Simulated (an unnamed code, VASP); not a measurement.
## P2W: VASP beside the unnamed code

One calculation is typed for both programs; each brings its own data sets and cutoff. How far apart do they land?

Calculated with the unnamed code; plane waves, with VASP 6.6.1 beside it; zone-centre phonons at LDA and relaxation of cell and atoms at PBE.

### Step 1. Starting point

It takes space group Cmc2_1 (No. 36, orthorhombic). Conventional cell: a = 3.165 Å, b = 11.160 Å, c = 4.973 Å, α = 90.00°, β = 90.00°, γ = 90.00°. Nearest to W lie 7 P at 2.48 to 2.49 Å. P has 1 P at 2.16 Å and 3 W at 2.49 Å nearest. Nearest to P lie 1 P at 2.16 Å and 4 W at 2.48 to 2.49 Å. Farther neighbours are not listed.

### Step 2. The unnamed code: zone-centre phonons, LDA

The unnamed code runs on its default PAW (the set named soft_2) files.

Second derivatives magnify differences that forces hide, and they need a tight electronic threshold.

input.yaml reads:

```yaml
crystal:
  lattice:
    - [1.58245, -5.57995, 0.0]
    - [1.58245, 5.57995, 0.0]
    - [0.0, 0.0, 4.9732]
  atoms:
    - { symbol: W, position: [0.0932520372, 0.9067479628, 0.499532974] }
    - { symbol: W, position: [0.9067479628, 0.0932520372, 0.999532974] }
    - { symbol: P, position: [0.2981797144, 0.7018202856, 0.2998695751] }
    - { symbol: P, position: [0.7018202856, 0.2981797144, 0.7998695751] }
    - { symbol: P, position: [0.4305931043, 0.5694068957, 0.617597451] }
    - { symbol: P, position: [0.5694068957, 0.4305931043, 0.117597451] }
hamiltonian:
  xc: lda
  pseudopotentials: { kind: paw }
kpoints:
  mp_grid: { grid: [12, 12, 8] }
scf:
  occupations: { method: methfessel_paxton, width: 0.15 }
phonons:
  method: dfpt
  qpoints: [[0, 0, 0]]
```

Launch:

```bash
dft run input.yaml --threads 4 --pin off --max-ram 9216MiB --backend cpu --events-out ev --progress --plain --runs-dir out
```

Numbers of over 12 decimals in the logs are rounded to 6 here.

The log of the run:

```text
zone centre: on kpoints.mp_grid the ground state, and the responses unless they are solved on pairs of k-points, stand on 320 of the mesh's 1152 k-points, reduced under 2 symmetry operations, with k and −k counted as one. Each operation leaves every solved displacement unchanged or reverses it
Engine: dft, aarch64-unknown-linux-gnu
Pseudopotentials: kind: paw
Pseudopotential: W, paw, valence charge 14, recommended cutoff 420 eV (normal), W.paw
Pseudopotential: P, paw, valence charge 5, recommended cutoff 420 eV (normal), P.paw
Functional definition: SPW92
  exchange = slater_x
  correlation = pw_c
Crystal: 6 atoms, lattice volume = 87.827 Å³
Basis set: ecut = 420 eV, 1735 PW (Γ), exchange–correlation on 80×80×72 points (8 copies of the dense FFT grid, shifted against one another)
Bands: 30, of which v1, the nominal top of the filled ones, is band 24 counted from 1 (23 counted from 0)
Symmetry: 4 space group operations
k-points: 320 of 1152 (irreducible under 2 space group operations, time reversal used)
Non-local potential: W, projectors of the file, l = 0: 3, l = 1: 2, l = 2: 2, l = 3: 1
Non-local potential: P, projectors of the file, l = 0: 2, l = 1: 2, l = 2: 2
PAW form: soft (Blöchl's): semilocal exchange-correlation on the pseudo side does not see the compensation charge
PAW frozen core: W, regenerated for the run's functional, and the local potential with it (the file was generated under x = pbe(κ = 0.804, μ = 0.219515), c = pbe(β = 0.066725))
PAW frozen core: P, regenerated for the run's functional, and the local potential with it (the file was generated under x = pbe(κ = 0.804, μ = 0.219515), c = pbe(β = 0.066725))
PAW one-centre angular grid: W, 590 points (default); XC on 64 Gauss nodes
PAW one-centre angular grid: P, 110 points (default); XC on 64 Gauss nodes
Initial density: superposition of atomic densities (neutral atoms: chi_scale 0, normalization atom), corrected by the library's trained network
Initial wavefunctions: pseudopotential atomic-orbital guess
Functional: x = slater, c = lda
SCF iter   1: F=—  HF=-23166.582937 eV  |F-HF|=—  |Δ(HF+E_count)|=         —  Δρ=1.00e-2  dr2=1.17e-1  ethr=1.77e-3  ⟨swp⟩=5.7  Hψ=45224  notcnv=0
preconditioner: auto → Kerker (q_TF=auto, 2.467 Å⁻¹)  [metal: Δε(μ)=0.012 eV  Ē_g=7.918 eV  σ=0.150 eV  W_gap=0.07  n_scr=22 (ndim 8)  ℏωp=22.4 eV  f_vac=0.000  D(μ)=1.10/eV (n_scr^D=4)]
SCF iter   2: F=—  HF=-23166.562199 eV  |F-HF|=—  |Δ(HF+E_count)|=   2.07e-2  S|Δr|=    0.00e0  Δρ=4.40e-3  dr2=1.20e-2  ethr=2.44e-4  ⟨swp⟩=1.6  Hψ=12476  notcnv=0
SCF iter   3: F=—  HF=-23166.560054 eV  |F-HF|=—  |Δ(HF+E_count)|=   2.15e-3  S|Δr|=    0.00e0  Δρ=1.60e-3  dr2=1.55e-3  ethr=2.50e-5  ⟨swp⟩=2.7  Hψ=13196  notcnv=0
SCF iter   4: F=—  HF=-23166.559727 eV  |F-HF|=—  |Δ(HF+E_count)|=   3.27e-4  S|Δr|=    0.00e0  Δρ=1.73e-4  dr2=2.75e-5  ethr=3.24e-6  ⟨swp⟩=2.1  Hψ=12999  notcnv=0
SCF iter   5: F=—  HF=-23166.559721 eV  |F-HF|=—  |Δ(HF+E_count)|=   5.87e-6  S|Δr|=    0.00e0  Δρ=3.73e-5  dr2=1.84e-6  ethr=5.73e-8  ⟨swp⟩=2.3  Hψ=14214  notcnv=0
SCF iter   6: F=—  HF=-23166.559722 eV  |F-HF|=—  |Δ(HF+E_count)|=   9.62e-7  S|Δr|=    0.00e0  Δρ=8.25e-6  dr2=8.63e-8  ethr=3.84e-9  ⟨swp⟩=2.5  Hψ=13477  notcnv=0
SCF iter   7: F=—  HF=-23166.559722 eV  |F-HF|=—  |Δ(HF+E_count)|=   1.59e-8  S|Δr|=    0.00e0  Δρ=1.55e-6  dr2=4.04e-9  ethr=1.80e-10  ⟨swp⟩=2.3  Hψ=13767  notcnv=0
SCF iter   8: F=—  HF=-23166.559722 eV  |F-HF|=—  |Δ(HF+E_count)|=  5.78e-10  S|Δr|=    0.00e0  Δρ=3.80e-7  dr2=1.31e-10  ethr=8.42e-12  ⟨swp⟩=2.0  Hψ=13277  notcnv=0
SCF iter   9: F=-23166.559722 eV  HF=-23166.559722 eV  |F-HF|=0.00e0  |Δ(HF+E_count)|=  3.27e-11  S|Δr|=    0.00e0  Δρ=7.05e-8  dr2=4.49e-12  ethr=1.00e-12  ⟨swp⟩=10.9  Hψ=55137  notcnv=0
SCF 1 converged in 9 iterations: F = -23166.559722 eV  dr2 = 4.49e-12
  greatest PAW one-centre occupation: 1.000 electrons in one spin orbital (limit 2), on the W atom at site 1 (counted from 0), in its partial waves of l = 0
DFPT response loops at Γ: preconditioner auto → Kerker (q_TF=auto, 2.467 Å⁻¹) (partly filled bands, converged f_vac=0.000); β = 1.00, the filter's whole step (`scf.mixing.beta` (0.50) is not read by the response loops under this deck's `scf.mixing.preconditioner`; to damp them name `kerker` or `kerker_dos`, under which they read `scf.mixing.beta`, and type it under 1.00, their step now; both keys bind the ground state too); Broyden in place of MSR1
SCF converged after 9 iterations
Stability not checked: this state was not tested for a lower state beside it, because cold or Methfessel-Paxton smearing, or corrected tetrahedra, fill the levels in a way that the test cannot read (fill_not_monotonic; see scf.lower_state_search)
Free energy (F): -23166.559722 eV
Harris-Foulkes:  -23166.559722 eV  (|F-HF|=0.00e0)
Internal energy: -23166.559576 eV  (E = F + TS)
E sigma→0 (E₀):  -23166.559686 eV
Entropy (-TS):   -0.000146 eV (-0.024 meV/atom)
Fermi energy:    15.230095 eV
--- Per-component energies (eV) ---
  E_band       = -208.561299
  E_kinetic    = 1200.219840
  E_local      = -2130.848252  (includes V_loc(G=0)·N_el)
  E_nonlocal   = 152.160845
  E_hartree    = 797.929922
  E_xc         = -782.203198
  E_vxc        = -731.052324  (∫ρ·V_xc dr)
  E_paw        = -18780.270256  (= ΣΔE_a)
  E_vpaw       = -294.901137  (= ΣTr[D̂ρ^β])
  E_aug_tail   = -0.000107  (compensation charges beyond the density's cutoff)
  E_ewald      = -3624.584081
  E_core_change = 1.035712  (= ΣΔE_core)
  E_smearing   = -0.000146  (= −TS)
  E_closure    = 0.000000  (closes the sum)
  Σ components = -23166.559722   (vs F -23166.559722, Δ=0.00e0)
--- Band table (eV; the first three rows and the last of 320) ---
  k-point 0: bands = [... 20 lower, 13.0404, 13.6456, 14.0162, 14.2828, 15.4726, 16.5115, 16.5309, 17.1767, ... 2 higher]
  k-point 1: bands = [... 20 lower, 13.4144, 13.6769, 13.9867, 14.4806, 15.5530, 16.5170, 16.5995, 17.3435, ... 2 higher]
  k-point 2: bands = [... 20 lower, 13.7745, 13.9723, 13.9961, 14.8503, 15.7524, 16.4642, 16.7778, 17.7005, ... 2 higher]
  k-point 319: bands = [... 20 lower, 13.4655, 13.4655, 14.0584, 14.0584, 16.1959, 16.1959, 17.9633, 17.9633, ... 2 higher]
--- Phonons (Γ-DFPT): 9 representative perturbations + reference, on 320 of 1152 k-points (Σ response iterations 27) ---
  k mesh reduced under 2 symmetry operations, with k and −k counted as one. Each operation leaves every solved displacement unchanged or reverses it
  ASR residual: 2.960e-5 → 0.000e0 eV/Å²; symmetrization residual: 5.868e-6 eV/Å²
  ASR residual per site (eV/Å²): 2.17e-5 2.17e-5 2.91e-5 2.91e-5 2.96e-5 2.96e-5
  Γ frequencies (cm⁻¹): 0.00 0.00 0.00 159.97 168.72 170.82 251.62 251.75 278.77 281.39 286.28 314.84 345.42 350.02 380.67 434.50 499.27 527.48
  non-analytic LO–TO correction: not included (Born effective charges unavailable; polar crystals: no LO–TO splitting at Γ)
--- Phonons (arbitrary-q DFPT): 1 explicit q-point ---
  q = [0, 0, 0] (of the zone-centre solve; hermiticity 5.80e-7, symmetrization 1.09e-14): -0.00 -0.00 0.00 159.97 168.72 170.82 251.62 251.75 278.77 281.39 286.28 314.84 345.42 350.02 380.67 434.50 499.27 527.48
  sum rule: each row above includes the acoustic sum rule's correction from the zone centre's row sums; it moved no ω² by more than (0.57 cm⁻¹)²
```

Elapsed: 4.8 min, on 4 threads of Arm Neoverse V1, shared host; peak memory 2.8 GiB; 18 min of CPU time.

The column dr2 measures how far the density is from self-consistency, as an energy; F and HF (Harris–Foulkes) agree once it is small.

### Step 3. VASP: zone-centre phonons, LDA

The same cell, functional (in two slightly different forms), mesh and smearing now go to VASP, with its own data sets and cutoff.

Lines of VASP's logs that name or quote its potential files are left out.

INCAR reads:

```
SYSTEM = P2W
PREC = Accurate
ENCUT = 450
EDIFF = 1E-08
NELM = 100
ISMEAR = 1
SIGMA = 0.15
LREAL = .FALSE.
ALGO = Normal
GGA = CA
NBANDS = 22
LORBIT = 11
LWAVE = .FALSE.
LCHARG = .FALSE.
KPAR = 4
IBRION = 8
ISIF = 2
```

POSCAR reads:

```
P2W
1.0
    1.5824500000     -5.5799500000      0.0000000000
    1.5824500000      5.5799500000      0.0000000000
    0.0000000000      0.0000000000      4.9732000000
W P
2 4
Direct
    0.0932520372      0.9067479628      0.4995329740
    0.9067479628      0.0932520372      0.9995329740
    0.2981797144      0.7018202856      0.2998695751
    0.7018202856      0.2981797144      0.7998695751
    0.4305931043      0.5694068957      0.6175974510
    0.5694068957      0.4305931043      0.1175974510
```

KPOINTS reads:

```
Automatic mesh
0
Gamma
12 12 8
0 0 0
```

The projector-augmented-wave data sets are W and P (LDA family, release 64).

Launch:

```bash
mpirun -np 4 vasp_std
```

The log of the run:

```text
[banner, memory and clock lines left out]
running    4 mpi-ranks, on    1 nodes
 distrk:  each k-point on    1 cores,    4 groups
 distr:  one band on    1 cores,    1 groups

 POSCAR found type information on POSCAR W P
 POSCAR found :  2 types and       6 ions
 LDA part: xc-table for (Slater(with rela. corr.)+CA(PZ))
 , standard interpolation
 POSCAR, INCAR and KPOINTS ok, starting setup
 FFT: planning ... GRIDC
 FFT: planning ... GRID_SOFT
 FFT: planning ... GRID
 WAVECAR not read
 entering main loop
       N       E                     dE             d eps       ncg     rms          rms(c)
DAV:   1     0.965447501230E+02    0.96545E+02   -0.12873E+04  9460   0.115E+03
DAV:   2    -0.487270419343E+02   -0.14527E+03   -0.13655E+03 12106   0.233E+02
DAV:   3    -0.573149824058E+02   -0.85879E+01   -0.83055E+01 12984   0.521E+01
DAV:   4    -0.574921876530E+02   -0.17721E+00   -0.17614E+00 12632   0.780E+00
DAV:   5    -0.574969951394E+02   -0.48075E-02   -0.48037E-02 12840   0.112E+00    0.362E+01
DAV:   6    -0.558661557770E+02    0.16308E+01   -0.74882E+00 13638   0.131E+01    0.148E+01
DAV:   7    -0.556138966543E+02    0.25226E+00   -0.14448E+00 12544   0.686E+00    0.885E+00
DAV:   8    -0.555249307385E+02    0.88966E-01   -0.24132E-01 13046   0.312E+00    0.614E-01
DAV:   9    -0.555246053089E+02    0.32543E-03   -0.19080E-02 12326   0.784E-01    0.432E-01
DAV:  10    -0.555243563400E+02    0.24897E-03   -0.12778E-03 11726   0.205E-01    0.242E-01
DAV:  11    -0.555242919217E+02    0.64418E-04   -0.34193E-04 12548   0.104E-01    0.525E-02
DAV:  12    -0.555242929611E+02   -0.10394E-05   -0.65371E-05 11902   0.492E-02    0.181E-02
DAV:  13    -0.555242920044E+02    0.95663E-06   -0.42054E-06 12482   0.119E-02    0.109E-02
DAV:  14    -0.555242916139E+02    0.39055E-06   -0.22520E-06 13016   0.805E-03    0.256E-03
DAV:  15    -0.555242915880E+02    0.25862E-07   -0.17377E-07 11910   0.265E-03    0.112E-03
DAV:  16    -0.555242915854E+02    0.26284E-08   -0.18449E-08  8914   0.771E-04
   1 F= -.55524292E+02 E0= -.55524232E+02  d E =-.178847E-03
 Linear response reoptimize wavefunctions to high precision
DAV:   1    -0.555242915851E+02    0.29468E-09   -0.74000E-09 10414   0.407E-04
DAV:   2    -0.555242915851E+02   -0.33197E-10   -0.43820E-10  7184   0.135E-04
 Linear response DOF=           9
 Linear response progress:
  Degree of freedom:   1/  9
       N       E                     dE             d eps       ncg     rms          rms(c)
RMM:   1    -0.118378229695E+00   -0.11838E+00   -0.10853E-01 44870   0.161E+00
RMM:   2    -0.115115419686E+00    0.32628E-02   -0.41769E-03 40875   0.296E-01    0.157E-01
RMM:   3    -0.114949050018E+00    0.16637E-03   -0.43941E-04 44095   0.852E-02    0.895E-02
RMM:   4    -0.115119096464E+00   -0.17005E-03   -0.23693E-04 42680   0.759E-02    0.119E-02
RMM:   5    -0.115134800781E+00   -0.15704E-04   -0.15321E-05 46151   0.161E-02    0.344E-03
RMM:   6    -0.115140780981E+00   -0.59802E-05   -0.50065E-07 45517   0.305E-03    0.150E-03
RMM:   7    -0.115143926214E+00   -0.31452E-05   -0.23085E-08 46254   0.148E-03    0.216E-04
RMM:   8    -0.115144058884E+00   -0.13267E-06   -0.23291E-08 46835   0.399E-04    0.644E-05
RMM:   9    -0.115143966947E+00    0.91937E-07    0.22150E-08 49274   0.104E-04    0.386E-05
RMM:  10    -0.115143878514E+00    0.88434E-07    0.66135E-08 48489   0.542E-05    0.105E-05
RMM:  11    -0.115143886428E+00   -0.79147E-08    0.81114E-08 50028   0.391E-05    0.372E-06
 first order change of Fermi-energy  -0.48473E-04
 force on displaced ion       1 direction 1 : -16.757   0.002  -0.000
 Linear response progress:
  Degree of freedom:   2/  9
       N       E                     dE             d eps       ncg     rms          rms(c)
RMM:   1    -0.143797476920E+00   -0.14380E+00   -0.13686E-01 25932   0.169E+00
RMM:   2    -0.135154150612E+00    0.86433E-02   -0.63749E-03 22671   0.394E-01    0.194E-01
RMM:   3    -0.134576104916E+00    0.57805E-03   -0.17208E-03 24272   0.157E-01    0.110E-01
RMM:   4    -0.134622050393E+00   -0.45945E-04   -0.29926E-04 24088   0.773E-02    0.549E-02
RMM:   5    -0.134704450454E+00   -0.82400E-04   -0.79831E-05 23996   0.390E-02    0.241E-02
RMM:   6    -0.134792261363E+00   -0.87811E-04   -0.15847E-05 24128   0.198E-02    0.614E-03
RMM:   7    -0.134809231316E+00   -0.16970E-04   -0.20051E-06 25886   0.381E-03    0.333E-03
RMM:   8    -0.134816949335E+00   -0.77180E-05   -0.63562E-07 25356   0.191E-03    0.814E-04
RMM:   9    -0.134817488912E+00   -0.53958E-06    0.86355E-08 25727   0.737E-04    0.301E-04
RMM:  10    -0.134817441959E+00    0.46953E-07   -0.38958E-09 25974   0.249E-04    0.809E-05
RMM:  11    -0.134817230365E+00    0.21159E-06   -0.14219E-07 26676   0.112E-04    0.237E-05
RMM:  12    -0.134817212760E+00    0.17605E-07   -0.39601E-08 27076   0.523E-05    0.678E-06
RMM:  13    -0.134817191263E+00    0.21497E-07   -0.13660E-08 28285   0.348E-05    0.247E-06
[...]
RMM:   1    -0.139682918459E+00   -0.13968E+00   -0.12987E-01 26339   0.166E+00
RMM:   2    -0.131801887322E+00    0.78810E-02   -0.56980E-03 22509   0.382E-01    0.186E-01
RMM:   3    -0.131305227225E+00    0.49666E-03   -0.13117E-03 24342   0.142E-01    0.105E-01
RMM:   4    -0.131346032509E+00   -0.40805E-04   -0.27031E-04 24162   0.747E-02    0.427E-02
[...]
RMM:   8    -0.586838379100E-01    0.74350E-06    0.28225E-07 26207   0.125E-03    0.678E-04
RMM:   9    -0.586847480700E-01   -0.91016E-06    0.51459E-08 25998   0.409E-04    0.196E-04
RMM:  10    -0.586850846441E-01   -0.33657E-06    0.11201E-07 26333   0.143E-04    0.444E-05
RMM:  11    -0.586850500540E-01    0.34590E-07   -0.45222E-08 26809   0.642E-05    0.127E-05
RMM:  12    -0.586850826012E-01   -0.32547E-07   -0.50072E-08 27190   0.351E-05    0.401E-06
RMM:  13    -0.586850763852E-01    0.62160E-08   -0.16447E-08 27564   0.250E-05    0.120E-06
 first order change of Fermi-energy  -0.26576E-01
 force on displaced ion       3 direction 2 :   0.000 -17.029   0.240
 Linear response progress:
  Degree of freedom:   6/  9
       N       E                     dE             d eps       ncg     rms          rms(c)
RMM:   1    -0.643926557832E-01   -0.64393E-01   -0.10150E-02 36331   0.142E+00
RMM:   2    -0.553580554109E-01    0.90346E-02   -0.47258E-03 23236   0.375E-01    0.214E-01
RMM:   3    -0.553659998741E-01   -0.79445E-05   -0.66969E-04 24166   0.114E-01    0.157E-01
RMM:   4    -0.554055461114E-01   -0.39546E-04   -0.18687E-04 23875   0.499E-02    0.776E-02
RMM:   5    -0.554923682053E-01   -0.86822E-04   -0.83646E-05 23847   0.324E-02    0.148E-02
RMM:   6    -0.554800716321E-01    0.12297E-04    0.54016E-06 25280   0.850E-03    0.622E-03
RMM:   7    -0.554692386598E-01    0.10833E-04   -0.20010E-07 25407   0.411E-03    0.187E-03
RMM:   8    -0.554707439566E-01   -0.15053E-05   -0.14718E-06 26131   0.109E-03    0.591E-04
RMM:   9    -0.554709967759E-01   -0.25282E-06    0.49865E-07 26106   0.347E-04    0.159E-04
RMM:  10    -0.554714201847E-01   -0.42341E-06   -0.33029E-07 26167   0.153E-04    0.415E-05
RMM:  11    -0.554713543638E-01    0.65821E-07   -0.14598E-07 26867   0.639E-05    0.148E-05
RMM:  12    -0.554713781132E-01   -0.23749E-07   -0.96580E-08 27211   0.363E-05    0.308E-06
RMM:  13    -0.554713758489E-01    0.22643E-08   -0.46792E-08 27570   0.264E-05    0.131E-06
 first order change of Fermi-energy   0.71000E-01
 force on displaced ion       3 direction 3 :   0.000   0.239 -16.108
 Linear response progress:
  Degree of freedom:   7/  9
       N       E                     dE             d eps       ncg     rms          rms(c)
RMM:   1    -0.476130312491E-01   -0.47613E-01   -0.49340E-03 62453   0.128E+00
RMM:   2    -0.434493435986E-01    0.41637E-02   -0.28941E-03 41676   0.299E-01    0.132E-01
RMM:   3    -0.436351767653E-01   -0.18583E-03   -0.25827E-04 44048   0.700E-02    0.763E-02
RMM:   4    -0.439030676028E-01   -0.26789E-03   -0.14230E-04 42553   0.502E-02    0.144E-02
RMM:   5    -0.438459140223E-01    0.57154E-04   -0.10429E-05 45661   0.144E-02    0.340E-03
RMM:   6    -0.438516146651E-01   -0.57006E-05   -0.65384E-07 46379   0.255E-03    0.211E-03
RMM:   7    -0.438595125152E-01   -0.78979E-05   -0.20832E-07 46058   0.125E-03    0.470E-04
RMM:   8    -0.438596847891E-01   -0.17227E-06    0.29695E-08 47860   0.313E-04    0.233E-04
RMM:   9    -0.438595764854E-01    0.10830E-06   -0.30548E-08 48363   0.778E-05    0.185E-04
RMM:  10    -0.438592715458E-01    0.30494E-06   -0.19011E-08 46749   0.936E-05    0.132E-05
RMM:  11    -0.438593675570E-01   -0.96011E-07   -0.10519E-07 49402   0.441E-05    0.720E-06
RMM:  12    -0.438593321943E-01    0.35363E-07    0.42099E-08 50372   0.281E-05    0.159E-06
RMM:  13    -0.438593204079E-01    0.11786E-07   -0.23451E-08 51016   0.237E-05    0.591E-07
RMM:  14    -0.438593204916E-01   -0.83737E-10    0.37570E-09 37982   0.223E-05    0.230E-07
 first order change of Fermi-energy  -0.85932E-05
 force on displaced ion       5 direction 1 :  -9.344   0.001  -0.001
 Linear response progress:
  Degree of freedom:   8/  9
       N       E                     dE             d eps       ncg     rms          rms(c)
RMM:   1    -0.664144188930E-01   -0.66414E-01    0.80578E-03 36798   0.147E+00
RMM:   2    -0.576848054204E-01    0.87296E-02   -0.44848E-03 23160   0.386E-01    0.240E-01
RMM:   3    -0.576880485737E-01   -0.32432E-05   -0.64111E-04 24141   0.108E-01    0.168E-01
RMM:   4    -0.577489051678E-01   -0.60857E-04   -0.18853E-04 23950   0.490E-02    0.676E-02
RMM:   5    -0.577962974376E-01   -0.47392E-04   -0.32940E-05 23579   0.327E-02    0.189E-02
RMM:   6    -0.577967246376E-01   -0.42720E-06   -0.54057E-06 24733   0.972E-03    0.635E-03
RMM:   7    -0.577895298252E-01    0.71948E-05   -0.14297E-06 25679   0.390E-03    0.202E-03
RMM:   8    -0.577896174144E-01   -0.87589E-07   -0.87053E-07 25975   0.114E-03    0.588E-04
RMM:   9    -0.577901013236E-01   -0.48391E-06   -0.16983E-07 26230   0.356E-04    0.188E-04
RMM:  10    -0.577904181109E-01   -0.31679E-06   -0.70470E-08 26030   0.170E-04    0.414E-05
RMM:  11    -0.577903837911E-01    0.34320E-07   -0.15619E-07 26945   0.669E-05    0.155E-05
RMM:  12    -0.577903747198E-01    0.90713E-08   -0.38360E-08 27228   0.352E-05    0.333E-06
 first order change of Fermi-energy   0.34627E+00
 force on displaced ion       5 direction 2 :   0.000 -17.985   3.185
 Linear response progress:
  Degree of freedom:   9/  9
       N       E                     dE             d eps       ncg     rms          rms(c)
RMM:   1    -0.655445483538E-01   -0.65545E-01    0.79255E-03 37037   0.148E+00
RMM:   2    -0.563469185173E-01    0.91976E-02   -0.49636E-03 23095   0.396E-01    0.254E-01
RMM:   3    -0.563506309920E-01   -0.37125E-05   -0.12012E-03 23733   0.142E-01    0.194E-01
RMM:   4    -0.563682691710E-01   -0.17638E-04   -0.21324E-04 23544   0.586E-02    0.103E-01
RMM:   5    -0.564721803957E-01   -0.10391E-03   -0.48796E-05 23861   0.337E-02    0.202E-02
RMM:   6    -0.564716124198E-01    0.56798E-06   -0.97002E-06 25104   0.999E-03    0.630E-03
RMM:   7    -0.564622779686E-01    0.93345E-05   -0.40069E-08 25599   0.406E-03    0.212E-03
RMM:   8    -0.564622512210E-01    0.26748E-07    0.65029E-07 25999   0.132E-03    0.637E-04
RMM:   9    -0.564624442611E-01   -0.19304E-06   -0.10411E-07 25909   0.434E-04    0.221E-04
RMM:  10    -0.564629513058E-01   -0.50704E-06   -0.16286E-07 26048   0.211E-04    0.399E-05
RMM:  11    -0.564628793700E-01    0.71936E-07   -0.18928E-07 26934   0.785E-05    0.160E-05
RMM:  12    -0.564629100530E-01   -0.30683E-07   -0.10496E-07 27098   0.387E-05    0.465E-06
RMM:  13    -0.564629153627E-01   -0.53097E-08   -0.29138E-08 28131   0.274E-05    0.189E-06
 first order change of Fermi-energy   0.20936E+00
 force on displaced ion       5 direction 3 :   0.000   3.184 -17.855
 Linear response finished
```

[end of part 1 of 2]

[Lines on the potential files, build, host, timing and source positions are cut from VASP's logs without a mark.]

[Logs are printed without paths, hosts, clocks, repeated set-up lines and the standing remarks that a program may print on its own settings, such as how far it seeks lower states.]

[Hosts, paths, dates, database ids (printed as entryN), source tags and the programs' standing remarks are cut or masked in the printed files.]
